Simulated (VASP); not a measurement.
# Co3S4 (Fd-3m) in VASP: a series of runs

Runs on Co3S4. Level: PBE. Tasks: single point.

All numbers are computed with VASP 6.6.1; they aren't measurements. Logs are shortened: lines on timing, memory, paths and dates and some standing lists are left out, and cuts for length are marked.

## (1) The crystal as given

It takes space group Fd-3m (No. 227, cubic). Conventional cell: a = 9.292 Å, b = 9.292 Å, c = 9.292 Å, α = 90.00°, β = 90.00°, γ = 90.00°. Co (site symmetry -3m) is surrounded by 6 S at 2.26 Å. Co (site symmetry -43m) has 4 S at 2.13 Å as nearest neighbours. S (site symmetry 3m) is surrounded by 4 Co at 2.13 to 2.26 Å.

The cell comes from a database or a generator and needn't be the stable form of this composition.

## (2) Single point, PBE

INCAR reads:

```
SYSTEM = Co3S4
ALGO     = Fast           ! electronic algorithm
EDIFF    = 1E-6           ! SCF threshold, eV
ENCUT    = 520            ! plane-wave cutoff, eV
GGA      = PE             ! functional
ISIF     = 2              ! what is computed and relaxed
ISMEAR   = 0              ! smearing method
LASPH    = .TRUE.         ! aspherical terms in the spheres
LCHARG   = .FALSE.        ! write CHGCAR
LREAL    = .FALSE.        ! projectors in reciprocal space
LWAVE    = .FALSE.        ! write WAVECAR
NBANDS   = 64             ! bands
NELM     = 100            ! most SCF steps
PREC     = Accurate       ! precision mode
SIGMA    = 0.1            ! smearing width, eV
```

KPOINTS reads:

```
k-points
0
G
  8 8 8
  0 0 0
```

POSCAR reads:

```
Co3S4
1.0
    0.0000000000      4.6458757941      4.6458757941
    4.6458757941      0.0000000000      4.6458757941
    4.6458757941      4.6458757941      0.0000000000
Co S
6 8
Direct
    0.1250000000      0.1250000000      0.6250000000
    0.1250000000      0.6250000000      0.1250000000
    0.6250000000      0.1250000000      0.1250000000
    0.1250000000      0.1250000000      0.1250000000
    0.7500000000      0.7500000000      0.7500000000
    0.5000000000      0.5000000000      0.5000000000
    0.3677690435      0.3677690435      0.3677690435
    0.3533071305      0.8822309565      0.8822309565
    0.8822309565      0.8822309565      0.3533071305
    0.8822309565      0.3533071305      0.8822309565
    0.3677690435      0.3677690435      0.8966928695
    0.3677690435      0.8966928695      0.3677690435
    0.8822309565      0.8822309565      0.8822309565
    0.8966928695      0.3677690435      0.3677690435
```

Potentials or basis: VASP PAW PBE potentials, release 64 (Co, S).

Run with:

```bash
$ cat potpaw_PBE.64/Co/POTCAR potpaw_PBE.64/S/POTCAR > POTCAR
$ mpirun -np 1 vasp_std > vasp.out
```

OUTCAR:

```text
SYSTEM = Co3S4
   EDIFF = 1E-6
   ENCUT = 520
   GGA = PE
   ISIF = 2
   ISMEAR = 0
   LASPH = .TRUE.
   LREAL = .FALSE.
   NELM = 100
   PREC = Accurate

 ion  position               nearest neighbor table
   1  0.125  0.125  0.625-   7 2.26  13 2.26  10 2.26  12 2.26   8 2.26  14 2.26
   2  0.125  0.625  0.125-   7 2.26  13 2.26   9 2.26  11 2.26   8 2.26  14 2.26
   3  0.625  0.125  0.125-   7 2.26  13 2.26  10 2.26  11 2.26  12 2.26   9 2.26
   4  0.125  0.125  0.125-   8 2.26   9 2.26  10 2.26  11 2.26  12 2.26  14 2.26
   5  0.750  0.750  0.750-   8 2.13   9 2.13  10 2.13  13 2.13
   6  0.500  0.500  0.500-  11 2.13  12 2.13  14 2.13   7 2.13
   7  0.368  0.368  0.368-   6 2.13   2 2.26   3 2.26   1 2.26
   8  0.353  0.882  0.882-   5 2.13   4 2.26   1 2.26   2 2.26
   9  0.882  0.882  0.353-   5 2.13   4 2.26   2 2.26   3 2.26
  10  0.882  0.353  0.882-   5 2.13   4 2.26   1 2.26   3 2.26
  11  0.368  0.368  0.897-   6 2.13   4 2.26   2 2.26   3 2.26
  12  0.368  0.897  0.368-   6 2.13   4 2.26   1 2.26   3 2.26
  13  0.882  0.882  0.882-   5 2.13   2 2.26   3 2.26   1 2.26
  14  0.897  0.368  0.368-   6 2.13   4 2.26   1 2.26   2 2.26

  LATTYP: Found a face centered cubic cell.
 ALAT       =     9.2917515882

  Lattice vectors:

 A1 = (   0.0000000000,   4.6458757941,   4.6458757941)
 A2 = (   4.6458757941,   0.0000000000,   4.6458757941)
 A3 = (   4.6458757941,   4.6458757941,   0.0000000000)

Analysis of symmetry for initial positions (statically):
=====================================================================
 Subroutine PRICEL returns:
 Original cell was already a primitive cell.

 Routine SETGRP: Setting up the symmetry group for a
 face centered cubic supercell.

 Subroutine GETGRP returns: Found 48 space group operations
 (whereof 24 operations were pure point group operations)
 out of a pool of 48 trial point group operations.

The static configuration has the point symmetry T_d .
 The point group associated with its full space group is O_h .

Analysis of symmetry for dynamics (positions and initial velocities):
=====================================================================
 Subroutine PRICEL returns:
 Original cell was already a primitive cell.

 Routine SETGRP: Setting up the symmetry group for a
 face centered cubic supercell.

 Subroutine GETGRP returns: Found 48 space group operations
 (whereof 24 operations were pure point group operations)
 out of a pool of 48 trial point group operations.

The dynamic configuration has the point symmetry T_d .
 The point group associated with its full space group is O_h .

 Subroutine INISYM returns: Found 48 space group operations
 (whereof 24 operations are pure point group operations),
 and found     1 'primitive' translations

----------------------------------------------------------------------------------------

                                     Primitive cell

  volume of cell :     200.5547

  direct lattice vectors                    reciprocal lattice vectors
     0.000000000  4.645875794  4.645875794    -0.107622335  0.107622335  0.107622335
     4.645875794  0.000000000  4.645875794     0.107622335 -0.107622335  0.107622335
     4.645875794  4.645875794  0.000000000     0.107622335  0.107622335 -0.107622335

  length of vectors
     6.570260557  6.570260557  6.570260557     0.186407352  0.186407352  0.186407352

  position of ions in fractional coordinates (direct lattice)
     0.125000000  0.125000000  0.625000000
     0.125000000  0.625000000  0.125000000
     0.625000000  0.125000000  0.125000000
     0.125000000  0.125000000  0.125000000
     0.750000000  0.750000000  0.750000000
     0.500000000  0.500000000  0.500000000
     0.367769043  0.367769043  0.367769043
     0.353307130  0.882230957  0.882230957
     0.882230957  0.882230957  0.353307130
     0.882230957  0.353307130  0.882230957
     0.367769043  0.367769043  0.896692870
     0.367769043  0.896692870  0.367769043
     0.882230957  0.882230957  0.882230957
     0.896692870  0.367769043  0.367769043

  ion indices of the primitive-cell ions
   primitive index   ion index
                 1           1
                 2           2
                 3           3
                 4           4
                 5           5
                 6           6
                 7           7
                 8           8
                 9           9
[... 21 lines left out ...]
  Length of vectors
     0.023300919  0.023300919  0.023300919

  Shift w.r.t. Gamma in fractional coordinates (k-lattice)
     0.000000000  0.000000000  0.000000000

 Subroutine IBZKPT returns following result:
 ===========================================

 Found     29 irreducible k-points:

 Following reciprocal coordinates:
            Coordinates               Weight
  0.000000  0.000000  0.000000      1.000000
  0.125000  0.000000  0.000000      8.000000
  0.250000  0.000000  0.000000      8.000000
  0.375000  0.000000  0.000000      8.000000
  0.500000  0.000000  0.000000      4.000000
  0.125000  0.125000  0.000000      6.000000
[... 16 lines left out ...]
  0.500000  0.250000  0.125000     48.000000
 -0.375000  0.250000  0.125000     24.000000
 [... further k-points ...]
   k-points           NKPTS =     29   k-points in BZ     NKDIM =     29   number of bands    NBANDS=     64
   number of dos      NEDOS =    301   number of ions     NIONS =     14
   total plane-waves  NPLWV = 125000
   dimension x,y,z NGX =    50 NGY =   50 NGZ =   50
   dimension x,y,z NGXF=   100 NGYF=  100 NGZF=  100
   ions per type =               6   8
   NGX,Y,Z   is equivalent  to a cutoff of  12.65, 12.65, 12.65 a.u.
   NGXF,Y,Z  is equivalent  to a cutoff of  25.30, 25.30, 25.30 a.u.
 SYSTEM =  Co3S4
   PREC   = accura    normal or accurate (medium, high low for compatibility)
   ISTART =      0    job   : 0-new  1-cont  2-samecut
   ICHARG =      2    charge: 1-file 2-atom 10-const
   ISPIN  =      1    spin polarized calculation?
   LNONCOLLINEAR =      F non collinear calculations
   LSORBIT =      F    spin-orbit coupling
   LASPH  =      T    aspherical Exc in radial PAW
   ENCUT  =  520.0 eV  38.22 Ry    6.18 a.u.  12.22 12.22 12.22*2*pi/ulx,y,z
   NELM   =    100;   NELMIN=  2; NELMDL= -5     # of ELM steps
   EDIFF  = 0.1E-05   stopping-criterion for ELM
   LREAL  =      F    real-space projection
   EDIFFG = 0.1E-04   stopping-criterion for IOM
   NSW    =      0    number of steps for IOM
   IBRION =     -1    ionic relax: 0-MD 1-quasi-New 2-CG
   NFREE  =      0    steps in history (QN), initial steepest desc. (CG)
   ISIF   =      2    stress and relaxation
   ISYM   =      2    0-nonsym 1-usesym 2-fastsym
   POTIM  = 0.5000    time-step for ionic-motion
   TEBEG  =    0.0;   TEEND  =   0.0 temperature during run
   PSTRESS=    0.0 pullay stress
   NELECT =     102.0000    total number of electrons
   NUPDOWN=      -1.0000    fix difference up-down
   EMIN   =  10.00;   EMAX   =-10.00  energy-range for DOS
   EFERMI =   0.00;   METHOD = LEGACY
   ISMEAR =     0;   SIGMA  =   0.10  broadening in eV -4-tet -1-fermi 0-gaus
   EFERMI_NEDOS =   21; number of points for ismear=-14 and -15
   IALGO  =     68    algorithm
   IMIX   =      4    mixing-type and parameters
     AMIX     =   0.40;   BMIX     =  1.00
     AMIX_MAG =   1.60;   BMIX_MAG =  1.00
  volume/ion in A,a.u.               =      14.33        96.67
  Fermi-wavevector in a.u.,A,eV,Ry     =   1.306764  2.469427 23.233760  1.707633
  Thomas-Fermi vector in A             =   2.437544
   LORBIT       =      0    0 simple, 1 ext, 2 COOP (PROOUT), +10 PAW based schemes
   GGA     = PE    functional components
   LHFCALC =     F    Hartree Fock is set to
   AEXX    =    0.0000 exact exchange contribution
   IVDW    =     0    specifies the selected vdW correction
   LEPSILON=     F    determine dielectric tensor
   LRPA    =     F    only Hartree local field effects (RPA)
 non-spin polarized calculation
 RMM-DIIS sequential band-by-band and
 Gauss-broadening in eV      SIGMA  =   0.10
  energy-cutoff  :      520.00
  volume of cell :      200.55
 maximum number of plane-waves:      5434
 NGX is ok and might be reduce to    50
   NGX = 25   NGY = 25   NGZ = 25

 number of electron     101.9999993 magnetization

 Free energy of the ion-electron system (eV)
  ---------------------------------------------------
  ext. energy  EPLUGINS =         0.00000000
  ---------------------------------------------------
  free energy    TOTEN  =       -81.45063511 eV

  energy without entropy =      -81.39345259  energy(sigma->0) =      -81.42204385

 E-fermi :   7.7251     XC(G=0): -11.3761

 val. band max:        7.7221583180   @ k =   0.5000   0.1250   0.0000
 cond. band min:       7.7276892583   @ k =  -0.3750   0.5000   0.1250
 fundamental gap:      0.0055309403
 Fermi energy:         7.7251449510

 k-point     1 :       0.0000    0.0000    0.0000
  band No.  band energies     occupation
      1      -7.8084      2.00000
      2      -5.7927      2.00000
      3      -5.5123      2.00000
      4      -5.5123      2.00000
      5      -5.5123      2.00000
      6      -5.2066      2.00000
[... 1573 lines left out ...]
     62      10.0836      0.00000
     63      13.8057      0.00000

 [... further k-points ...]

 [bands above 63 left out]

------------------------ aborting loop because EDIFF is reached ----------------------------------------

  FORCE on cell =-STRESS in cart. coord.  units (eV):
  Direction    XX          YY          ZZ          XY          YZ          ZX
  --------------------------------------------------------------------------------------
  -------------------------------------------------------------------------------------
  Total       -0.1298573     -0.1298573     -0.1298573      0.0000000     -0.0000000      0.0000000
  in kB       -1.0373953     -1.0373953     -1.0373953      0.0000000     -0.0000000      0.0000000
  external PRESSURE =      -1.0373953 kB  Pullay stress =       0.0000000 kB

 VOLUME and BASIS-vectors are now :
 -----------------------------------------------------------------------------
  energy-cutoff  :      520.00
  volume of cell :      200.55
      direct lattice vectors                 reciprocal lattice vectors
     0.000000000  4.645875794  4.645875794    -0.107622335  0.107622335  0.107622335
     4.645875794  0.000000000  4.645875794     0.107622335 -0.107622335  0.107622335
     4.645875794  4.645875794  0.000000000     0.107622335  0.107622335 -0.107622335

 POSITION                                       TOTAL-FORCE (eV/Angst)
 -----------------------------------------------------------------------------------
      3.48441      3.48441      1.16147        -0.000000     -0.000000     -0.000000
      3.48441      1.16147      3.48441        -0.000000     -0.000000     -0.000000
      1.16147      3.48441      3.48441        -0.000000     -0.000000     -0.000000
      1.16147      1.16147      1.16147        -0.000000     -0.000000     -0.000000
      6.96881      6.96881      6.96881        -0.000000     -0.000000     -0.000000
      4.64588      4.64588      4.64588        -0.000000     -0.000000     -0.000000
      3.41722      3.41722      3.41722        -0.004706     -0.004706     -0.004706
      8.19747      5.74016      5.74016         0.004706     -0.004706     -0.004706
      5.74016      5.74016      8.19747        -0.004706     -0.004706      0.004706
      5.74016      8.19747      5.74016        -0.004706      0.004706     -0.004706
      5.87453      5.87453      3.41722         0.004706      0.004706     -0.004706
      5.87453      3.41722      5.87453         0.004706     -0.004706      0.004706
      8.19747      8.19747      8.19747         0.004706      0.004706      0.004706
      3.41722      5.87453      5.87453        -0.004706      0.004706      0.004706
 -----------------------------------------------------------------------------------
    total drift:                                0.000000      0.000000      0.000000

  FREE ENERGIE OF THE ION-ELECTRON SYSTEM (eV)
  ---------------------------------------------------
  free  energy   TOTEN  =       -81.4506351110 eV

  energy  without entropy=      -81.3934525874  energy(sigma->0) =      -81.42204385
```

Wall time 8.8 min (1 thread of Intel Xeon Platinum 8488C (Sapphire Rapids), shared host); peak memory 0.5 GiB.

What came out:

```
Free energy            : -81.4506 eV
Pressure               : -0.1 GPa
Largest force          : 0.008 eV/Å
Band gap on the k mesh : none (metal or under the smearing width)
```

Forces on the atoms (eV/Å):
```
Co   0.000  0.000  0.000
Co   0.000  0.000  0.000
Co   0.000  0.000  0.000
Co   0.000  0.000  0.000
Co   0.000  0.000  0.000
Co   0.000  0.000  0.000
S   -0.005 -0.005 -0.005
S    0.005 -0.005 -0.005
S   -0.005 -0.005  0.005
S   -0.005  0.005 -0.005
S    0.005  0.005 -0.005
S    0.005 -0.005  0.005
S    0.005  0.005  0.005
S   -0.005  0.005  0.005
```

Levels at points of the mesh, in eV from the Fermi level:
```tsv
k point	band 48	band 49	band 50	band 51	band 52	band 53	band 54	band 55
(0.00, 0.00, 0.00)	-0.89	-0.81	-0.81	-0.81	1.17	1.17	1.17	1.98
(0.50, 0.00, 0.00)	-0.58	-0.32	0.07	0.07	0.25	0.29	0.29	1.12
(0.50, 0.50, 0.00)	-0.78	-0.20	-0.20	0.07	0.07	0.20	0.20	1.05
```

Caveat: the run has no spin polarisation.

(Part 1 of 2 ends here.)
